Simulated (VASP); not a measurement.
# MgCu2: accuracy against cost in the speed settings and number of MPI ranks, part 2 of 3

Aim: find what the speed settings and number of MPI ranks change for MgCu2, and what they cost. The series runs use LDA. The start is a cell from a database of measured crystal structures.

VASP 6.6.1; LDA; plane waves and PAW (Mg, Cu).

Still holding for the runs below: The k-mesh is coarse for a metal.

So far. Step 4 (Speed settings: KPAR = 1, NCORE = 8): Against the first of the series the energy stays within 0.01 meV an atom; the pressure moves by +0.06 GPa, after 14 cycles in 2.8 s.

The database entry behind the starting cell differs from later determinations by our own check (0.1 to 0.3 % short, probably kX units), so it need not match the best structure at ambient conditions.

### 5. Speed settings: KPAR = 2, NCORE = 1

Input file INCAR:

```
SYSTEM = MgCu2
PREC = Accurate
ENCUT = 400
EDIFF = 1E-06
NELM = 100
ISMEAR = -1
SIGMA = 0.05
LREAL = .FALSE.
ALGO = Normal
GGA = CA
NBANDS = 30
LASPH = .TRUE.
LORBIT = 11
LWAVE = .FALSE.
LCHARG = .FALSE.
KPAR = 2
NCORE = 1
ISIF = 2
```

Input file POSCAR:

```
MgCu2
1.0
    0.0000000000      3.5105000000      3.5105000000
    3.5105000000      0.0000000000      3.5105000000
    3.5105000000      3.5105000000      0.0000000000
Mg Cu
2 4
Direct
    0.0000000000      0.0000000000      0.0000000000
    0.2500000000      0.2500000000      0.2500000000
    0.6250000000      0.6250000000      0.6250000000
    0.1250000000      0.6250000000      0.6250000000
    0.6250000000      0.6250000000      0.1250000000
    0.6250000000      0.1250000000      0.6250000000
```

Input file KPOINTS:

```
Automatic mesh
0
Gamma
6 6 6
0 0 0
```

Potentials, in the order of the species: Mg and Cu (PBE family, release 64).

Launch:

```
mpirun -np 8 vasp_std
```

The program printed:

```text
[banner, memory and clock lines left out]
running    8 mpi-ranks, on    1 nodes
[...]
[... a notice as in an earlier step ...]

 [... a notice as in an earlier step ...]

 LDA part: xc-table for (Slater(with rela. corr.)+CA(PZ))
 , standard interpolation
 [... a notice as in an earlier step ...]

 POSCAR, INCAR and KPOINTS ok, starting setup
[...]
entering main loop
       N       E                     dE             d eps       ncg     rms          rms(c)
[... 1 cycle as in an earlier step ...]
DAV:   2    -0.295657625476E+01   -0.33565E+03   -0.32153E+03  1024   0.347E+02
DAV:   3    -0.283587357506E+02   -0.25402E+02   -0.22917E+02  1168   0.145E+02
DAV:   4    -0.289013614133E+02   -0.54263E+00   -0.53793E+00  1344   0.261E+01
DAV:   5    -0.289096324381E+02   -0.82710E-02   -0.82704E-02  1544   0.255E+00    0.219E+01
DAV:   6    -0.302172269247E+02   -0.13076E+01   -0.88210E+01  1192   0.199E+02    0.160E+01
[... 1 cycle as in an earlier step ...]
DAV:   8    -0.234027201857E+02   -0.20481E-01   -0.36596E+00  1504   0.322E+01    0.405E+00
DAV:   9    -0.231663219500E+02    0.23640E+00   -0.81479E-01  1264   0.180E+01    0.402E-01
DAV:  10    -0.231671867309E+02   -0.86478E-03   -0.31219E-02  1320   0.184E+00    0.299E-01
DAV:  11    -0.231656303870E+02    0.15563E-02   -0.82796E-03  1408   0.175E+00    0.837E-02
DAV:  12    -0.231655213295E+02    0.10906E-03   -0.82331E-04  1480   0.496E-01    0.186E-02
DAV:  13    -0.231655187992E+02    0.25303E-05   -0.28603E-05  1592   0.711E-02    0.280E-03
DAV:  14    -0.231655190075E+02   -0.20830E-06   -0.92417E-07   872   0.123E-02
   1 F= -.23165519E+02 E0= -.23149733E+02  d E =-.315711E-01
```

The job ended after 2.6 s (8 MPI ranks of Intel Xeon 6975P-C (Granite Rapids), shared host; peak memory 0.99 GiB; 16 s of CPU time).

From OUTCAR (step 5):

```text
  Total       -4.0013913     -4.0013913     -4.0013913     -0.0000000      0.0000000     -0.0000000
  in kB      -74.0942792    -74.0942792    -74.0942792     -0.0000000      0.0000000     -0.0000000
  external PRESSURE =     -74.0942792 kB  Pullay stress =       0.0000000 kB

 POSITION                                       TOTAL-FORCE (eV/Angst)
 -----------------------------------------------------------------------------------
      0.00000      0.00000      0.00000         0.000000      0.000000      0.000000
      1.75525      1.75525      1.75525        -0.000000     -0.000000     -0.000000
      4.38812      4.38812      4.38812         0.000000      0.000000      0.000000
      4.38812      2.63287      2.63287         0.000000      0.000000     -0.000000
      2.63287      2.63287      4.38812         0.000000      0.000000     -0.000000
      2.63287      4.38812      2.63287         0.000000      0.000000      0.000000
 -----------------------------------------------------------------------------------
    total drift:                                0.000000      0.000000      0.000000

  FREE ENERGIE OF THE ION-ELECTRON SYSTEM (eV)
  ---------------------------------------------------
  free  energy   TOTEN  =       -23.1655190075 eV

  energy  without entropy=      -23.1339478962  energy(sigma->0) =      -23.14973345

[... 2 parts as in an earlier step ...]

[... 1 further part left out ...]
[key lines of the parts left out:]
E-fermi :   5.2356
```

Against the first of the series the energy stays within 0.01 meV an atom and the pressure within 0.01 GPa, after 14 cycles in 2.6 s.

### 6. Speed settings: KPAR = 2, NCORE = 4

INCAR: that of step 5 with these lines changed.

```diff
@@ -16,3 +16,3 @@
 KPAR = 2
-NCORE = 1
+NCORE = 4
 ISIF = 2
```

POSCAR is that of step 5.

KPOINTS is that of step 5.

Launch:

```
mpirun -np 8 vasp_std
```

The program printed:

```text
[banner, memory and clock lines left out]
running    8 mpi-ranks, on    1 nodes
[...]
[... a notice as in an earlier step ...]

 LDA part: xc-table for (Slater(with rela. corr.)+CA(PZ))
 , standard interpolation
 POSCAR, INCAR and KPOINTS ok, starting setup
[...]
entering main loop
       N       E                     dE             d eps       ncg     rms          rms(c)
[... 1 cycle as in an earlier step ...]
DAV:   2    -0.349070523237E+01   -0.33731E+03   -0.32643E+03   960   0.365E+02
DAV:   3    -0.283113459753E+02   -0.24821E+02   -0.22112E+02  1070   0.150E+02
DAV:   4    -0.289027868491E+02   -0.59144E+00   -0.58820E+00  1348   0.280E+01
DAV:   5    -0.289096442659E+02   -0.68574E-02   -0.68565E-02  1458   0.248E+00    0.219E+01
[...]
DAV:  12    -0.231655205506E+02    0.98666E-04   -0.90832E-04  1350   0.538E-01    0.154E-02
DAV:  13    -0.231655187627E+02    0.17879E-05   -0.23389E-05  1476   0.621E-02    0.220E-03
DAV:  14    -0.231655188726E+02   -0.10985E-06   -0.84706E-07   666   0.110E-02
   1 F= -.23165519E+02 E0= -.23149735E+02  d E =-.315686E-01
```

Run time: 2.6 s. Hardware: 8 MPI ranks; peak memory 0.96 GiB; 16 s of CPU time.

Parts of OUTCAR (step 6):

```text
  Total       -3.9670559     -3.9670559     -3.9670559      0.0000000      0.0000000     -0.0000000
  in kB      -73.4584860    -73.4584860    -73.4584860      0.0000000      0.0000000     -0.0000000
  external PRESSURE =     -73.4584860 kB  Pullay stress =       0.0000000 kB

 POSITION                                       TOTAL-FORCE (eV/Angst)
 -----------------------------------------------------------------------------------
      0.00000      0.00000      0.00000         0.000000      0.000000      0.000000
      1.75525      1.75525      1.75525        -0.000000     -0.000000     -0.000000
      4.38812      4.38812      4.38812        -0.000000      0.000000      0.000000
      4.38812      2.63287      2.63287        -0.000000      0.000000      0.000000
      2.63287      2.63287      4.38812        -0.000000     -0.000000      0.000000
      2.63287      4.38812      2.63287        -0.000000     -0.000000      0.000000
 -----------------------------------------------------------------------------------
    total drift:                                0.000000      0.000000      0.000000

  FREE ENERGIE OF THE ION-ELECTRON SYSTEM (eV)
  ---------------------------------------------------
  free  energy   TOTEN  =       -23.1655188726 eV

  energy  without entropy=      -23.1339502519  energy(sigma->0) =      -23.14973456

[... 2 parts as in an earlier step ...]

[... 1 further part left out ...]
[key lines of the parts left out:]
E-fermi :   5.2356
```

Against the first of the series the energy stays within 0.01 meV an atom; the pressure moves by +0.06 GPa, after 14 cycles in 2.6 s.

### 7. Speed settings: KPAR = 8, NCORE = 1

INCAR: that of step 6 with these lines changed.

```diff
@@ -15,4 +15,4 @@
 LCHARG = .FALSE.
-KPAR = 2
-NCORE = 4
+KPAR = 8
+NCORE = 1
 ISIF = 2
```

POSCAR is that of step 6.

KPOINTS is that of step 6.

Launch:

```
mpirun -np 8 vasp_std
```

The program printed:

```text
[banner, memory and clock lines left out]
running    8 mpi-ranks, on    1 nodes
[...]
[... a notice as in an earlier step ...]

 [... a notice as in an earlier step ...]

 LDA part: xc-table for (Slater(with rela. corr.)+CA(PZ))
 , standard interpolation
 POSCAR, INCAR and KPOINTS ok, starting setup
[...]
entering main loop
       N       E                     dE             d eps       ncg     rms          rms(c)
DAV:   1     0.333819998744E+03    0.33382E+03   -0.17647E+04   960   0.191E+03
DAV:   2    -0.349070523138E+01   -0.33731E+03   -0.32643E+03   960   0.365E+02
DAV:   3    -0.283113459756E+02   -0.24821E+02   -0.22112E+02  1070   0.150E+02
DAV:   4    -0.289027868483E+02   -0.59144E+00   -0.58820E+00  1348   0.280E+01
DAV:   5    -0.289096442653E+02   -0.68574E-02   -0.68565E-02  1458   0.248E+00    0.219E+01
DAV:   6    -0.302097255315E+02   -0.13001E+01   -0.10095E+02  1084   0.212E+02    0.160E+01
DAV:   7    -0.233810093897E+02    0.68287E+01   -0.24339E+01  1162   0.987E+01    0.247E+00
[... 1 cycle as in an earlier step ...]
DAV:   9    -0.231666034786E+02    0.26086E+00   -0.98401E-01  1132   0.199E+01    0.450E-01
DAV:  10    -0.231673984995E+02   -0.79502E-03   -0.36194E-02  1238   0.205E+00    0.319E-01
DAV:  11    -0.231656192172E+02    0.17793E-02   -0.10343E-02  1360   0.195E+00    0.861E-02
DAV:  12    -0.231655205509E+02    0.98666E-04   -0.90832E-04  1350   0.538E-01    0.154E-02
DAV:  13    -0.231655187624E+02    0.17885E-05   -0.23389E-05  1476   0.621E-02    0.220E-03
DAV:  14    -0.231655188723E+02   -0.10987E-06   -0.84706E-07   666   0.110E-02
   1 F= -.23165519E+02 E0= -.23149735E+02  d E =-.315686E-01
```

Elapsed: 2.8 s, on 8 MPI ranks; peak memory 1.4 GiB; 18 s of CPU time.

From OUTCAR (step 7):

```text
  Total       -3.9670559     -3.9670559     -3.9670559      0.0000000      0.0000000      0.0000000
  in kB      -73.4584855    -73.4584855    -73.4584855      0.0000000      0.0000000      0.0000000
  external PRESSURE =     -73.4584855 kB  Pullay stress =       0.0000000 kB

  energy  without entropy=      -23.1339502516  energy(sigma->0) =      -23.14973456

[... 4 parts as in an earlier step ...]

[... 1 further part left out ...]
[key lines of the parts left out:]
E-fermi :   5.2356
```

Against the first of the series the energy stays within 0.01 meV an atom; the pressure moves by +0.06 GPa, after 14 cycles in 2.8 s.

### 8. Speed settings: LREAL = Auto

INCAR: that of step 7 with these lines changed.

```diff
@@ -7,3 +7,3 @@
 SIGMA = 0.05
-LREAL = .FALSE.
+LREAL = Auto
 ALGO = Normal
@@ -16,3 +16,2 @@
 KPAR = 8
-NCORE = 1
 ISIF = 2
```

POSCAR is that of step 7.

KPOINTS is that of step 7.

Launch:

```
mpirun -np 8 vasp_std
```

The program printed:

```text
[banner, memory and clock lines left out]
running    8 mpi-ranks, on    1 nodes
[...]
[... a notice as in an earlier step ...]

|                                                                             |
|               ----> ADVICE to this user running VASP <----                  |
|                                                                             |
|     You have a (more or less) 'small supercell' and for smaller cells       |
|     it is recommended to use the reciprocal-space projection scheme!        |
|     The real-space optimization is not efficient for small cells and it     |
|     is also less accurate ...                                               |
|     Therefore, set LREAL=.FALSE. in the INCAR file.                         |
|                                                                             |

 [... a notice as in an earlier step ...]

 LDA part: xc-table for (Slater(with rela. corr.)+CA(PZ))
 , standard interpolation
 POSCAR, INCAR and KPOINTS ok, starting setup
[...]
entering main loop
       N       E                     dE             d eps       ncg     rms          rms(c)
DAV:   1     0.333820941408E+03    0.33382E+03   -0.17647E+04   960   0.191E+03
DAV:   2    -0.349116383236E+01   -0.33731E+03   -0.32643E+03   960   0.365E+02
DAV:   3    -0.283132953041E+02   -0.24822E+02   -0.22113E+02  1070   0.150E+02
DAV:   4    -0.289047008445E+02   -0.59141E+00   -0.58817E+00  1348   0.280E+01
[...]
DAV:  12    -0.231673581105E+02    0.98702E-04   -0.90833E-04  1350   0.538E-01    0.154E-02
DAV:  13    -0.231673563269E+02    0.17836E-05   -0.23379E-05  1476   0.621E-02    0.220E-03
DAV:  14    -0.231673564362E+02   -0.10931E-06   -0.84637E-07   666   0.110E-02
   1 F= -.23167356E+02 E0= -.23151572E+02  d E =-.315681E-01
```

Elapsed: 3.8 s, on 8 MPI ranks; peak memory 1.3 GiB; 26 s of CPU time.

Parts of OUTCAR (step 8):

```text
  Total       -3.9621746     -3.9621746     -3.9621746     -0.0000000     -0.0000000      0.0000000
  in kB      -73.3680978    -73.3680978    -73.3680978     -0.0000000     -0.0000000      0.0000000
  external PRESSURE =     -73.3680978 kB  Pullay stress =       0.0000000 kB

 POSITION                                       TOTAL-FORCE (eV/Angst)
 -----------------------------------------------------------------------------------
      0.00000      0.00000      0.00000         0.000000      0.000000      0.000000
      1.75525      1.75525      1.75525        -0.000000     -0.000000     -0.000000
      4.38812      4.38812      4.38812        -0.000000      0.000000      0.000000
      4.38812      2.63287      2.63287        -0.000000      0.000000      0.000000
      2.63287      2.63287      4.38812        -0.000000      0.000000      0.000000
      2.63287      4.38812      2.63287        -0.000000      0.000000      0.000000
 -----------------------------------------------------------------------------------
    total drift:                                0.000000      0.000000      0.000000

  FREE ENERGIE OF THE ION-ELECTRON SYSTEM (eV)
  ---------------------------------------------------
  free  energy   TOTEN  =       -23.1673564362 eV

  energy  without entropy=      -23.1357883356  energy(sigma->0) =      -23.15157239

[... 2 parts as in an earlier step ...]

[... 1 further part left out ...]
[key lines of the parts left out:]
E-fermi :   5.2355
```

Against the first of the series the energy moves by -0.31 meV an atom and the pressure by +0.07 GPa, after 14 cycles in 3.8 s.

### 9. Speed settings: NSIM = 1

INCAR: that of step 8 with these lines changed.

```diff
@@ -7,3 +7,3 @@
 SIGMA = 0.05
-LREAL = Auto
+LREAL = .FALSE.
 ALGO = Normal
@@ -17 +17,2 @@
 ISIF = 2
+NSIM = 1
```

POSCAR is that of step 8.

KPOINTS is that of step 8.

Launch:

```
mpirun -np 8 vasp_std
```

The program printed:

```text
[... set-up lines as in an earlier step ...]
 entering main loop
       N       E                     dE             d eps       ncg     rms          rms(c)
DAV:   1     0.420104882443E+03    0.42010E+03   -0.16283E+04   966   0.191E+03
DAV:   2     0.371581027724E+02   -0.38295E+03   -0.37000E+03   960   0.439E+02
DAV:   3    -0.249957605343E+02   -0.62154E+02   -0.55040E+02   966   0.218E+02
DAV:   4    -0.288200550774E+02   -0.38243E+01   -0.36698E+01  1180   0.727E+01
[...]
DAV:  12    -0.231655140256E+02    0.57380E-03   -0.32132E-03  1158   0.119E+00    0.158E-02
DAV:  13    -0.231655195458E+02   -0.55202E-05   -0.11481E-04  1316   0.127E-01    0.841E-03
DAV:  14    -0.231655195422E+02    0.36034E-08   -0.43116E-06   732   0.271E-02
   1 F= -.23165520E+02 E0= -.23149731E+02  d E =-.315776E-01
```

Elapsed: 2.6 s, on 8 MPI ranks; peak memory 1.2 GiB.

Parts of OUTCAR (step 9):

```text
  Total       -4.0626634     -4.0626634     -4.0626634     -0.0000000      0.0000000     -0.0000000
  in kB      -75.2288620    -75.2288620    -75.2288620     -0.0000000      0.0000000     -0.0000000
  external PRESSURE =     -75.2288620 kB  Pullay stress =       0.0000000 kB

  FREE ENERGIE OF THE ION-ELECTRON SYSTEM (eV)
  ---------------------------------------------------
  free  energy   TOTEN  =       -23.1655195422 eV

  energy  without entropy=      -23.1339418961  energy(sigma->0) =      -23.14973072

[... 3 parts as in an earlier step ...]

[... 1 further part left out ...]
[key lines of the parts left out:]
E-fermi :   5.2358
```

Against the first of the series the energy stays within 0.01 meV an atom; the pressure moves by -0.11 GPa, after 14 cycles in 2.6 s.

### 10. Speed settings: NSIM = 8

INCAR: that of step 9 with these lines changed.

```diff
@@ -17,2 +17,2 @@
 ISIF = 2
-NSIM = 1
+NSIM = 8
```

POSCAR is that of step 9.

KPOINTS is that of step 9.

Launch:

```
mpirun -np 8 vasp_std
```

The program printed:

```text
[... set-up lines as in an earlier step ...]
 entering main loop
       N       E                     dE             d eps       ncg     rms          rms(c)
DAV:   1     0.262558185418E+03    0.26256E+03   -0.18774E+04   960   0.191E+03
DAV:   2    -0.203864267899E+02   -0.28294E+03   -0.27529E+03   960   0.318E+02
DAV:   3    -0.288410336993E+02   -0.84546E+01   -0.83719E+01  1426   0.916E+01
DAV:   4    -0.289078301723E+02   -0.66796E-01   -0.66791E-01  1036   0.648E+00
[...]
DAV:  12    -0.231655199093E+02    0.61404E-04   -0.55356E-04  1502   0.408E-01    0.796E-03
DAV:  13    -0.231655188682E+02    0.10411E-05   -0.56335E-06  1356   0.320E-02    0.263E-03
DAV:  14    -0.231655187692E+02    0.99019E-07   -0.29612E-07   648   0.976E-03
   1 F= -.23165519E+02 E0= -.23149737E+02  d E =-.315639E-01
```

It took 3 s on 8 MPI ranks; peak memory 1.4 GiB.

Parts of OUTCAR (step 10):

```text
  Total       -3.9085737     -3.9085737     -3.9085737     -0.0000000     -0.0000000     -0.0000000
  in kB      -72.3755647    -72.3755647    -72.3755647     -0.0000000     -0.0000000     -0.0000000
  external PRESSURE =     -72.3755647 kB  Pullay stress =       0.0000000 kB

 POSITION                                       TOTAL-FORCE (eV/Angst)
 -----------------------------------------------------------------------------------
      0.00000      0.00000      0.00000         0.000000      0.000000      0.000000
      1.75525      1.75525      1.75525        -0.000000     -0.000000     -0.000000
      4.38812      4.38812      4.38812        -0.000000     -0.000000     -0.000000
      4.38812      2.63287      2.63287        -0.000000     -0.000000     -0.000000
      2.63287      2.63287      4.38812        -0.000000     -0.000000     -0.000000
      2.63287      4.38812      2.63287        -0.000000     -0.000000     -0.000000
 -----------------------------------------------------------------------------------
    total drift:                                0.000000      0.000000      0.000000

  FREE ENERGIE OF THE ION-ELECTRON SYSTEM (eV)
  ---------------------------------------------------
  free  energy   TOTEN  =       -23.1655187692 eV

  energy  without entropy=      -23.1339548798  energy(sigma->0) =      -23.14973682

[... 2 parts as in an earlier step ...]

[... 1 further part left out ...]
[key lines of the parts left out:]
E-fermi :   5.2355
```

Against the first of the series the energy stays within 0.01 meV an atom; the pressure moves by +0.17 GPa, after 14 cycles in 3 s.

### 11. Speed settings: ALGO = Fast

INCAR: that of step 10 with these lines changed.

```diff
@@ -8,3 +8,3 @@
 LREAL = .FALSE.
-ALGO = Normal
+ALGO = Fast
 GGA = CA
@@ -17,2 +17 @@
 ISIF = 2
-NSIM = 8
```

POSCAR is that of step 10.

KPOINTS is that of step 10.

Launch:

```
mpirun -np 8 vasp_std
```

The program printed:

```text
[... set-up lines as in an earlier step ...]
 entering main loop
       N       E                     dE             d eps       ncg     rms          rms(c)
[... 5 cycles as in an earlier step ...]
RMM:   6    -0.297636134365E+02   -0.85397E+00   -0.10061E+02  1037   0.150E+02    0.164E+01
RMM:   7    -0.233080676239E+02    0.64555E+01   -0.28656E+01   978   0.842E+01    0.150E+00
RMM:   8    -0.231711010782E+02    0.13697E+00   -0.11872E+00   984   0.165E+01    0.124E+00
RMM:   9    -0.231591308557E+02    0.11970E-01   -0.37895E-01  1037   0.470E+00    0.509E-01
[...]
RMM:  15    -0.231655232242E+02   -0.14836E-04   -0.14521E-04  1130   0.750E-02    0.141E-02
RMM:  16    -0.231655284362E+02   -0.52120E-05   -0.27833E-05  1039   0.498E-02    0.135E-02
RMM:  17    -0.231655277108E+02    0.72542E-06   -0.75490E-06   896   0.292E-02
   1 F= -.23165528E+02 E0= -.23149732E+02  d E =-.315908E-01
```

Elapsed: 3 s, on 8 MPI ranks; peak memory 1.3 GiB; 20 s of CPU time.

Parts of OUTCAR (step 11):

```text
  Total       -4.2651908     -4.2651908     -4.2651908      0.0000000      0.0000000     -0.0000000
  in kB      -78.9790892    -78.9790892    -78.9790892      0.0000000      0.0000000     -0.0000000
  external PRESSURE =     -78.9790892 kB  Pullay stress =       0.0000000 kB

 POSITION                                       TOTAL-FORCE (eV/Angst)
 -----------------------------------------------------------------------------------
      0.00000      0.00000      0.00000        -0.000000      0.000000     -0.000000
      1.75525      1.75525      1.75525         0.000000     -0.000000      0.000000
      4.38812      4.38812      4.38812         0.000000      0.000000     -0.000000
      4.38812      2.63287      2.63287         0.000000      0.000000      0.000000
      2.63287      2.63287      4.38812         0.000000      0.000000      0.000000
      2.63287      4.38812      2.63287         0.000000      0.000000     -0.000000
 -----------------------------------------------------------------------------------
    total drift:                                0.000000      0.000000      0.000000

  FREE ENERGIE OF THE ION-ELECTRON SYSTEM (eV)
  ---------------------------------------------------
  free  energy   TOTEN  =       -23.1655277108 eV

  energy  without entropy=      -23.1339369096  energy(sigma->0) =      -23.14973231

[... 2 parts as in an earlier step ...]

[... 1 further part left out ...]
[key lines of the parts left out:]
E-fermi :   5.2365
```

Against the first of the series the energy stays within 0.01 meV an atom; the pressure moves by -0.49 GPa, after 17 cycles in 3 s.

(Continued in part 3 of 3.)

[Lines on the potential files, build, host, timing and source positions are cut from VASP's logs without a mark.]

[Logs are printed without paths, hosts, clocks, repeated set-up lines and the standing remarks that a program may print on its own settings, such as how far it seeks lower states.]

[Hosts, paths, dates, database ids (printed as entryN), source tags and the programs' standing remarks are cut or masked in the printed files.]

[A measured line is paired with the nearest computed mode of its activity, which favours agreement.]

[In band tables of VASP the shares of atoms and orbitals are scaled to a sum of 1 inside the atoms' spheres.]
